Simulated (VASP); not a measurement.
# Mg24AsH47 (a cell with a defect) in VASP: further runs, part 2 of 2

VASP 6.6.1. The steps go on from the part before.

### 3 Single point, HSE06, collinear spin

POSCAR

```
Mg24AsH47
1.0
    8.9538920200      0.0000000000      0.0000000000
    0.0000000000      8.9538920200      0.0000000000
    0.0000000000      0.0000000000      9.0228971400
Mg H As
24 47 1
Direct
    0.2536640550      0.2426853649      0.1629380764
   -0.0005024754      0.0012524970      0.0013783864
    0.2391960913      0.2609128004      0.4963108219
   -0.0045621250     -0.0026938925      0.3328152116
    0.2495612830      0.2408449881      0.8316559775
    0.0019293885     -0.0128169152      0.6728841254
    0.2574175369      0.7496320825      0.1632766311
    0.0028977427      0.5005710881     -0.0007095283
    0.2979181819      0.8464333121      0.4992096968
    0.0067161149      0.4963640932      0.3351255894
    0.2464573352      0.7451812654      0.8266461319
    0.0128915943      0.5135322545      0.6634869904
    0.7496545715      0.2494532447      0.1627904865
    0.5048001721     -0.0080543286     -0.0029856877
    0.7898646493      0.2721111848      0.5011706736
    0.5099422532      0.0266459815      0.3241964180
    0.7553432337      0.2521423738      0.8355102609
    0.5180380151      0.0177653465      0.6717765496
    0.7496061136      0.7464786709      0.1657943707
    0.4970906510      0.5015801636     -0.0027705777
    0.7414661864      0.7448340104      0.4976489978
    0.4976915295      0.4821560414      0.3290956461
    0.7531866671      0.7436572110      0.8321512334
    0.5061528410      0.4832018571      0.6676468761
    0.3581921769      0.3359931162     -0.0036256745
    0.3927545240      0.0818752270      0.1522725481
    0.1392594113      0.1655978690      0.0003726388
    0.1159753156      0.4097931454      0.1686317404
    0.3872679410      0.2888395826      0.3250261947
    0.3778661463      0.0700817682      0.5009682752
    0.1425577408      0.1547711849      0.3291450456
    0.0293987578      0.3494292167      0.4980198049
    0.3748913026      0.3069082400      0.6676597198
    0.4004931971      0.0889894515      0.8379236464
    0.1406839287      0.1563036136      0.6654021575
    0.1164357830      0.4153889111      0.8291176622
    0.3653787508      0.8298212462     -0.0055557602
    0.3932376294      0.5829199594      0.1625079038
    0.1483481919      0.6573022222      0.0015800183
    0.1077496818      0.9117871926      0.1661010769
    0.3727977421      0.8617015519      0.3093355298
    0.1413175474      0.6676626678      0.3218614478
    0.1034504777      0.9116857467      0.4992959490
    0.3731421464      0.8592622475      0.6889685834
    0.3907437576      0.5824872465      0.8288796458
    0.0751333305      0.7062066738      0.7205097568
    0.1220778129      0.9314718518      0.8439148180
    0.8642068310      0.3337997693      0.0020761448
    0.8880020631      0.0845368169      0.1658342381
    0.6414866555      0.1619807306     -0.0012292416
    0.6092679297      0.4115525318      0.1591841866
    0.8499861173      0.3516228294      0.3141334866
    0.8955900169      0.0866350338      0.5031486862
    0.6603157977      0.1668396582      0.3393476188
    0.6193422312      0.4103403739      0.4973974815
    0.8574534203      0.3532333086      0.6839064789
    0.8883541865      0.0843661810      0.8344480508
    0.6537119059      0.1732966010      0.6605967122
    0.6101212270      0.4100782096      0.8383585278
    0.8629873448      0.8321087939     -0.0020012493
    0.8942935560      0.5875276194      0.1661496166
    0.6358053132      0.6673759005     -0.0009991196
    0.6183930305      0.9179693276      0.1658441548
    0.8558113553      0.8347481293      0.3347552986
    0.8872250764      0.5841650655      0.4980772922
    0.6344732166      0.6579119185      0.3298548616
    0.5985034782      0.9106129745      0.4962164592
    0.8430536635      0.8432124638      0.6627394232
    0.8766626291      0.5719599785      0.8421690158
    0.6359638515      0.6581169331      0.6662747809
    0.6206876402      0.9154322963      0.8329878046
    0.2718282623      0.5651261822      0.4968652450
```

INCAR.step1

```
ALGO     = Normal         # electronic algorithm
EDIFF    = 1E-5           # SCF threshold, eV
ENCUT    = 520            # plane-wave cutoff, eV
GGA      = PE             # functional
ISIF     = 2              # what is computed and relaxed
ISMEAR   = -1             # smearing method
ISPIN    = 2              # spin polarisation
LASPH    = T              # aspherical terms in the spheres
LCHARG   = F              # write CHGCAR
LORBIT   = 11             # projections on sites
LREAL    = Auto         
LUSENCCL = F            
LWAVE    = T              # write WAVECAR
MAGMOM   = 0 0 0.01 0.01 0 0.01 0 0 0 0 0 0 0 0 0 0 0 0 0 0 0 0 0 -0.01 0 0 0 0 0 0 0.01 0 -0.03 0 0 0 0 0 0 -0.01 0 -0.14 0 0 -0.01 0 0 0 0 0 0 0 0 0 0 0 0 0 0 0 -0.01 0 0 0 0 0 0 0 0 0 0 -0.2 # initial moments
NBANDS   = 96             # bands
NELECT   = 102.0        
NELM     = 150            # most SCF steps
NUPDOWN  = 0.0            # fixed moment
PREC     = Accurate       # precision mode
SIGMA    = 0.01           # smearing width, eV
```

INCAR.step2

```
ALGO     = Normal         # electronic algorithm
EDIFF    = 1E-7           # SCF threshold, eV
ENCUT    = 520            # plane-wave cutoff, eV
GGA      = PE             # functional
HFSCREEN = 0.2079         # screening, 1/A
ISIF     = 2              # what is computed and relaxed
ISMEAR   = -1             # smearing method
ISPIN    = 2              # spin polarisation
ISTART   = 1            
LASPH    = T              # aspherical terms in the spheres
LCHARG   = F              # write CHGCAR
LHFCALC  = T              # exact exchange
LORBIT   = 11             # projections on sites
LREAL    = Auto         
LUSENCCL = F            
LWAVE    = F              # write WAVECAR
MAGMOM   = 0 0 0.01 0.01 0 0.01 0 0 0 0 0 0 0 0 0 0 0 0 0 0 0 0 0 -0.01 0 0 0 0 0 0 0.01 0 -0.03 0 0 0 0 0 0 -0.01 0 -0.14 0 0 -0.01 0 0 0 0 0 0 0 0 0 0 0 0 0 0 0 -0.01 0 0 0 0 0 0 0 0 0 0 -0.2 # initial moments
NBANDS   = 96             # bands
NELECT   = 102.0        
NELM     = 150            # most SCF steps
NUPDOWN  = 0.0            # fixed moment
PREC     = Accurate       # precision mode
PRECFOCK = Fast         
SIGMA    = 0.01           # smearing width, eV
```

KPOINTS

```
k-points
0
Gamma
  1 1 1
```

Potentials or basis: VASP PAW PBE potentials, release 64 (Mg, H, As).

Command:

```console
cat potpaw_PBE.64/Mg/POTCAR potpaw_PBE.64/H/POTCAR potpaw_PBE.64/As/POTCAR > POTCAR
cp INCAR.step1 INCAR
mpirun -np 1 vasp_gam > vasp.out
cp INCAR.step2 INCAR
mpirun -np 1 vasp_gam > vasp.out
```

Run time: 8.6 min. Hardware: 1 × NVIDIA H100 80GB with 1 thread of Intel Xeon Platinum 8481C at 2.70GHz (Sapphire Rapids), shared host; peak memory 1.6 GiB.

The run converged. Its results:

```yaml
Free_energy: -232.9761 eV
Largest_force: 1.984 eV/Å
Net_moment: 0.00 μB per cell
Valence_electrons_inside_the_program's_atomic_spheres: Mg 0.36, 0.32, 0.35, 0.34, 0.39, 0.37 (each value once); H 0.58, 0.59, 0.57, 0.55, 0.60 (each value once); As 2.98
```

Forces on the atoms (eV/Å):
```
Mg   0.019  0.161  0.035
Mg   0.160 -0.108  0.121
Mg   0.137  0.595  0.197
Mg   0.166 -0.215 -0.091
Mg   0.205  0.214 -0.215
Mg   0.060 -0.023 -0.043
Mg  -0.529 -0.424  0.502
Mg   0.155  0.156  0.126
Mg  -0.202 -0.645 -0.230
Mg   0.646  0.582 -0.035
Mg   0.017 -0.380 -0.153
Mg   0.376  0.044 -0.132
Mg   0.068  0.133  0.063
Mg  -0.066 -0.019 -0.047
Mg   0.046  0.175 -0.003
Mg  -0.169 -0.061  0.003
Mg  -0.023  0.136 -0.065
Mg  -0.176  0.090  0.050
Mg   0.123 -0.167  0.050
Mg  -0.240  0.094 -0.069
Mg  -0.016 -0.162 -0.008
Mg  -0.451  0.221  0.368
Mg  -0.021 -0.124 -0.048
Mg  -0.827  0.149 -0.339
H   -0.092 -0.108  0.079
H    0.176 -0.008 -0.006
H    0.034 -0.026 -0.021
H   -0.130 -0.112 -0.119
H   -0.074 -0.124 -0.104
H    0.142 -0.072 -0.044
H    0.143  0.022  0.041
H   -0.157 -0.066 -0.006
H   -0.028 -0.545  0.340
H    0.133 -0.092  0.085
H    0.053 -0.049 -0.006
H   -0.161 -0.065  0.140
H   -0.032  0.104  0.009
H    0.156 -0.010 -0.159
H    0.087  0.051 -0.135
H   -0.184  0.337 -0.190
H   -0.001  0.145  0.009
H   -0.936  0.663 -1.418
H   -0.074  0.122  0.072
H   -0.135  0.101  0.023
H    0.173  0.028  0.383
H   -0.051  0.059  0.108
H   -0.109  0.079 -0.003
H   -0.080 -0.070 -0.020
H    0.054  0.082  0.022
H    0.150 -0.022 -0.007
H   -0.036 -0.091  0.018
H   -0.119 -0.105  0.004
H    0.030 -0.022 -0.021
H   -0.031 -0.078 -0.074
H    0.160 -0.158 -0.029
H   -0.148 -0.080 -0.007
H    0.141 -0.006 -0.003
H    0.094 -0.137  0.052
H    0.010 -0.066  0.018
H   -0.129  0.061 -0.019
H   -0.180 -0.051 -0.168
H    0.135  0.028  0.021
H   -0.088  0.025 -0.037
H   -0.169  0.082 -0.011
H    0.006  0.072  0.047
H    0.182  0.072 -0.030
H   -0.091  0.044  0.025
H   -0.029  0.054  0.022
H    0.010  0.044  0.017
H    0.223  0.108  0.059
H   -0.079  0.005  0.015
As   1.594 -0.644  0.990
```

Caveat: the k points lie up to 0.70 Å⁻¹ apart; the cell carries a net charge on a neutralising background, which shifts energy and pressure; the PAW data sets were made with another functional, which shifts forces and pressure a little; the total moment is fixed, so each spin has its own Fermi level.
